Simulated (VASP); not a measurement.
# Ag2WS4 (P-42m) in VASP: single point with PBE

Aim: the single point of Ag2WS4 with PBE.

All numbers are computed with VASP 6.6.1; they aren't measurements. Logs are shortened: lines on timing, memory, paths and dates and some standing lists are left out, and cuts for length are marked.

## (1) The cell of the first run

Symmetry: P-42m, No. 111, tetragonal system. The conventional cell has a = 5.774 Å, b = 5.774 Å, c = 5.502 Å, α = 90.00°, β = 90.00°, γ = 90.00°. Ag (site symmetry 222) has 4 S at 2.56 Å within 3.4 Å. Within 2.9 Å of W (site symmetry -42m) lie 4 S at 2.23 Å. S (site symmetry m) has 1 W at 2.23 Å and 2 Ag at 2.56 Å within 2.9 Å.

The cell was generated, and may not be a known phase.

## (2) Single point, PBE

The input, INCAR:

```
ALGO = Normal
EDIFF = 1E-6
ENCUT = 500
GGA = PE
GGA_COMPAT = F
ISIF = 2
ISMEAR = 0
LASPH = T
LCHARG = F
LREAL = F
LWAVE = F
NBANDS = 39
NELM = 120
PREC = Accurate
SIGMA = 0.15
```

The input, KPOINTS:

```
k-points
0
Gamma
  2 2 2
```

The input, POSCAR:

```
Ag2WS4
1.0
    5.7737333496      0.0000000000      0.0000000000
    0.0000000000      5.7737333496      0.0000000000
    0.0000000000      0.0000000000      5.5024766535
Ag W S
2 1 4
Direct
    0.0000000000      0.5000000000      0.5000000000
    0.5000000000      0.0000000000      0.5000000000
    0.0000000000      0.0000000000      0.0000000000
    0.7715819928      0.7715819928      0.2209187618
    0.2284180072      0.7715819928      0.7790812382
    0.2284180072      0.2284180072      0.2209187618
    0.7715819928      0.2284180072      0.7790812382
```

Potentials or basis: VASP PAW PBE potentials, release 64 (Ag, W_sv, S).

Command:

```sh
> cat potpaw_PBE.64/Ag/POTCAR potpaw_PBE.64/W_sv/POTCAR potpaw_PBE.64/S/POTCAR > POTCAR
> mpirun -np 1 vasp_std > vasp.out
```

OUTCAR:

```text
EDIFF = 1E-6
   ENCUT = 500
   GGA = PE
   ISIF = 2
   ISMEAR = 0
   LASPH = T
   LREAL = F
   NELM = 120
   PREC = Accurate

 ion  position               nearest neighbor table
   1  0.000  0.500  0.500-   4 2.56   5 2.56   6 2.56   7 2.56
   2  0.500  0.000  0.500-   4 2.56   5 2.56   6 2.56   7 2.56
   3  0.000  0.000  0.000-   4 2.23   5 2.23   6 2.23   7 2.23
   4  0.772  0.772  0.221-   3 2.23   2 2.56   1 2.56
   5  0.228  0.772  0.779-   3 2.23   2 2.56   1 2.56
   6  0.228  0.228  0.221-   3 2.23   2 2.56   1 2.56
   7  0.772  0.228  0.779-   3 2.23   2 2.56   1 2.56

  LATTYP: Found a simple tetragonal cell.
 ALAT       =     5.7737333496
 C/A-ratio  =     0.9530188390

  Lattice vectors:

 A1 = (   5.7737333496,   0.0000000000,   0.0000000000)
 A2 = (   0.0000000000,   5.7737333496,   0.0000000000)
 A3 = (   0.0000000000,   0.0000000000,   5.5024766535)

Analysis of symmetry for initial positions (statically):
=====================================================================
 Subroutine PRICEL returns:
 Original cell was already a primitive cell.

 Routine SETGRP: Setting up the symmetry group for a
 simple tetragonal supercell.

 Subroutine GETGRP returns: Found  8 space group operations
 (whereof  8 operations were pure point group operations)
 out of a pool of 16 trial point group operations.

The static configuration has the point symmetry D_2d.

Analysis of symmetry for dynamics (positions and initial velocities):
=====================================================================
 Subroutine PRICEL returns:
 Original cell was already a primitive cell.

 Routine SETGRP: Setting up the symmetry group for a
 simple tetragonal supercell.

 Subroutine GETGRP returns: Found  8 space group operations
 (whereof  8 operations were pure point group operations)
 out of a pool of 16 trial point group operations.

The dynamic configuration has the point symmetry D_2d.

 Subroutine INISYM returns: Found  8 space group operations
 (whereof  8 operations are pure point group operations),
 and found     1 'primitive' translations

----------------------------------------------------------------------------------------

                                     Primitive cell

  volume of cell :     183.4305

  direct lattice vectors                    reciprocal lattice vectors
     5.773733350  0.000000000  0.000000000     0.173198161  0.000000000  0.000000000
     0.000000000  5.773733350  0.000000000     0.000000000  0.173198161  0.000000000
     0.000000000  0.000000000  5.502476653     0.000000000  0.000000000  0.181736346

  length of vectors
     5.773733350  5.773733350  5.502476653     0.173198161  0.173198161  0.181736346

  position of ions in fractional coordinates (direct lattice)
     0.000000000  0.500000000  0.500000000
     0.500000000  0.000000000  0.500000000
     0.000000000  0.000000000  0.000000000
     0.771581993  0.771581993  0.220918762
     0.228418007  0.771581993  0.779081238
     0.228418007  0.228418007  0.220918762
     0.771581993  0.228418007  0.779081238

  ion indices of the primitive-cell ions
   primitive index   ion index
                 1           1
                 2           2
                 3           3
                 4           4
                 5           5
                 6           6
                 7           7

----------------------------------------------------------------------------------------

 KPOINTS: k-points

Automatic generation of k-mesh.
 Grid dimensions read from file:
 generate k-points for:    2    2    2

 Generating k-lattice:

  Cartesian coordinates                     Fractional coordinates (reciprocal lattice)
     0.086599081  0.000000000  0.000000000     0.500000000  0.000000000  0.000000000
     0.000000000  0.086599081  0.000000000     0.000000000  0.500000000  0.000000000
     0.000000000  0.000000000  0.090868173     0.000000000  0.000000000  0.500000000

  Length of vectors
     0.086599081  0.086599081  0.090868173

  Shift w.r.t. Gamma in fractional coordinates (k-lattice)
     0.000000000  0.000000000  0.000000000

 Subroutine IBZKPT returns following result:
 ===========================================

 Found      6 irreducible k-points:

 Following reciprocal coordinates:
            Coordinates               Weight
  0.000000  0.000000  0.000000      1.000000
  0.500000  0.000000  0.000000      2.000000
  0.500000  0.500000  0.000000      1.000000
  0.000000  0.000000  0.500000      1.000000
  0.500000  0.000000  0.500000      2.000000
  0.500000  0.500000  0.500000      1.000000
   k-points           NKPTS =      6   k-points in BZ     NKDIM =      6   number of bands    NBANDS=     39
   number of dos      NEDOS =    301   number of ions     NIONS =      7
   total plane-waves  NPLWV =  70560
   dimension x,y,z NGX =    42 NGY =   42 NGZ =   40
   dimension x,y,z NGXF=    84 NGYF=   84 NGZF=   80
   ions per type =               2   1   4
   NGX,Y,Z   is equivalent  to a cutoff of  12.09, 12.09, 12.09 a.u.
   NGXF,Y,Z  is equivalent  to a cutoff of  24.19, 24.19, 24.17 a.u.
 SYSTEM =  unknown system
   PREC   = accura    normal or accurate (medium, high low for compatibility)
   ISTART =      0    job   : 0-new  1-cont  2-samecut
   ICHARG =      2    charge: 1-file 2-atom 10-const
   ISPIN  =      1    spin polarized calculation?
   LNONCOLLINEAR =      F non collinear calculations
   LSORBIT =      F    spin-orbit coupling
   LASPH  =      T    aspherical Exc in radial PAW
   ENCUT  =  500.0 eV  36.75 Ry    6.06 a.u.  10.53 10.53 10.03*2*pi/ulx,y,z
   NELM   =    120;   NELMIN=  2; NELMDL= -5     # of ELM steps
   EDIFF  = 0.1E-05   stopping-criterion for ELM
   LREAL  =      F    real-space projection
   EDIFFG = 0.1E-04   stopping-criterion for IOM
   NSW    =      0    number of steps for IOM
   IBRION =     -1    ionic relax: 0-MD 1-quasi-New 2-CG
   NFREE  =      0    steps in history (QN), initial steepest desc. (CG)
   ISIF   =      2    stress and relaxation
   ISYM   =      2    0-nonsym 1-usesym 2-fastsym
   POTIM  = 0.5000    time-step for ionic-motion
   TEBEG  =    0.0;   TEEND  =   0.0 temperature during run
   PSTRESS=    0.0 pullay stress
   NELECT =      60.0000    total number of electrons
   NUPDOWN=      -1.0000    fix difference up-down
   EMIN   =  10.00;   EMAX   =-10.00  energy-range for DOS
   EFERMI =   0.00;   METHOD = LEGACY
   ISMEAR =     0;   SIGMA  =   0.15  broadening in eV -4-tet -1-fermi 0-gaus
   EFERMI_NEDOS =   21; number of points for ismear=-14 and -15
   IALGO  =     38    algorithm
   IMIX   =      4    mixing-type and parameters
     AMIX     =   0.40;   BMIX     =  1.00
     AMIX_MAG =   1.60;   BMIX_MAG =  1.00
  volume/ion in A,a.u.               =      26.20       176.84
  Fermi-wavevector in a.u.,A,eV,Ry     =   1.127980  2.131573 17.311219  1.272339
  Thomas-Fermi vector in A             =   2.264668
   LORBIT       =      0    0 simple, 1 ext, 2 COOP (PROOUT), +10 PAW based schemes
   GGA     = PE    functional components
   LHFCALC =     F    Hartree Fock is set to
   AEXX    =    0.0000 exact exchange contribution
   IVDW    =     0    specifies the selected vdW correction
   LEPSILON=     F    determine dielectric tensor
   LRPA    =     F    only Hartree local field effects (RPA)
 non-spin polarized calculation
 Gauss-broadening in eV      SIGMA  =   0.15
  energy-cutoff  :      500.00
  volume of cell :      183.43
 maximum number of plane-waves:      4676
   NGX = 21   NGY = 21   NGZ = 21

 number of electron      60.0000031 magnetization

 Free energy of the ion-electron system (eV)
  ---------------------------------------------------
  ext. energy  EPLUGINS =         0.00000000
  ---------------------------------------------------
  free energy    TOTEN  =       -36.67608462 eV

  energy without entropy =      -36.65691731  energy(sigma->0) =      -36.66650097

 E-fermi :   2.8750     XC(G=0):  -8.7858

 val. band max:        2.7583305329   @ k =   0.5000   0.5000   0.0000
 cond. band min:       2.9529466817   @ k =   0.0000   0.0000   0.0000
 fundamental gap:      0.1946161487
 Fermi energy:         2.8750251965

 k-point     1 :       0.0000    0.0000    0.0000
  band No.  band energies     occupation
      1     -71.8947      2.00000
      2     -36.1446      2.00000
      3     -36.1446      2.00000
      4     -36.0985      2.00000
      5     -10.1870      2.00000
      6      -9.3089      2.00000
[... 31 lines left out ...]
     38       8.5745      0.00000
     39       8.5745      0.00000

 k-point     2 :       0.5000    0.0000    0.0000
  band No.  band energies     occupation
      1     -71.8946      2.00000
      2     -36.1446      2.00000
      3     -36.1446      2.00000
      4     -36.0985      2.00000
      5     -10.0029      2.00000
      6      -9.5170      2.00000
[... 31 lines left out ...]
     38       8.9086      0.00000
     39       9.4244      0.00000

 k-point     3 :       0.5000    0.5000    0.0000
  band No.  band energies     occupation
      1     -71.8946      2.00000
      2     -36.1446      2.00000
      3     -36.1446      2.00000
      4     -36.0985      2.00000
      5      -9.8442      2.00000
      6      -9.4498      2.00000
[... 31 lines left out ...]
     38       8.9552      0.00000
     39       9.1947      0.00000

 k-point     4 :       0.0000    0.0000    0.5000
  band No.  band energies     occupation
      1     -71.8946      2.00000
      2     -36.1446      2.00000
      3     -36.1446      2.00000
      4     -36.0986      2.00000
      5      -9.9377      2.00000
      6      -9.5477      2.00000
[... 31 lines left out ...]
     38       8.7654      0.00000
     39       9.6509      0.00000

 k-point     5 :       0.5000    0.0000    0.5000
  band No.  band energies     occupation
      1     -71.8946      2.00000
      2     -36.1446      2.00000
      3     -36.1446      2.00000
      4     -36.0986      2.00000
      5      -9.8410      2.00000
      6      -9.4642      2.00000
[... 31 lines left out ...]
     38       9.0895      0.00000
     39       9.6760      0.00000

 k-point     6 :       0.5000    0.5000    0.5000
  band No.  band energies     occupation
      1     -71.8947      2.00000
      2     -36.1446      2.00000
      3     -36.1446      2.00000
      4     -36.0986      2.00000
      5      -9.7777      2.00000
      6      -9.4438      2.00000
[... 31 lines left out ...]
     38       7.7447      0.00000
     39       8.9023      0.00000

------------------------ aborting loop because EDIFF is reached ----------------------------------------

  FORCE on cell =-STRESS in cart. coord.  units (eV):
  Direction    XX          YY          ZZ          XY          YZ          ZX
  --------------------------------------------------------------------------------------
  -------------------------------------------------------------------------------------
  Total       -0.2731525     -0.2731525     -0.4254031      0.0000000      0.0000000      0.0000000
  in kB       -2.3858555     -2.3858555     -3.7156912      0.0000000      0.0000000      0.0000000
  external PRESSURE =      -2.8291341 kB  Pullay stress =       0.0000000 kB

 VOLUME and BASIS-vectors are now :
 -----------------------------------------------------------------------------
  energy-cutoff  :      500.00
  volume of cell :      183.43
      direct lattice vectors                 reciprocal lattice vectors
     5.773733350  0.000000000  0.000000000     0.173198161  0.000000000  0.000000000
     0.000000000  5.773733350  0.000000000     0.000000000  0.173198161  0.000000000
     0.000000000  0.000000000  5.502476653     0.000000000  0.000000000  0.181736346

 POSITION                                       TOTAL-FORCE (eV/Angst)
 -----------------------------------------------------------------------------------
      0.00000      2.88687      2.75124         0.000000      0.000000     -0.000000
      2.88687      0.00000      2.75124        -0.000000      0.000000     -0.000000
      0.00000      0.00000      0.00000        -0.000000      0.000000     -0.000000
      4.45491      4.45491      1.21560         0.066358      0.066358     -0.060749
      1.31882      4.45491      4.28688        -0.066358      0.066358      0.060749
      1.31882      1.31882      1.21560        -0.066358     -0.066358     -0.060749
      4.45491      1.31882      4.28688         0.066358     -0.066358      0.060749
 -----------------------------------------------------------------------------------
    total drift:                                0.000000      0.000000     -0.000000

  FREE ENERGIE OF THE ION-ELECTRON SYSTEM (eV)
  ---------------------------------------------------
  free  energy   TOTEN  =       -36.6760846230 eV

  energy  without entropy=      -36.6569173073  energy(sigma->0) =      -36.66650097
```

Wall time 43 s (1 thread of Intel Xeon 8481C, shared host); peak memory 0.26 GiB.

Results:

- Free energy: -36.6761 eV
- Pressure: -0.3 GPa
- Largest force: 0.112 eV/Å
- Band gap on the k mesh: 0.19 eV (least direct gap 1.15 eV)

Forces in eV/Å, atoms in the order of the input:
```
Ag   0.000  0.000  0.000
Ag   0.000  0.000  0.000
W    0.000  0.000  0.000
S    0.066  0.066 -0.061
S   -0.066  0.066  0.061
S   -0.066 -0.066 -0.061
S    0.066 -0.066  0.061
```

Stress tensor (GPa, compression positive):
```
-0.24  0.00  0.00
 0.00 -0.24  0.00
 0.00  0.00 -0.37
```

Caveat: the k points lie up to 0.57 Å⁻¹ apart; spin-orbit coupling is left out, which moves the levels of the heavy elements. A k mesh can miss the band edges.
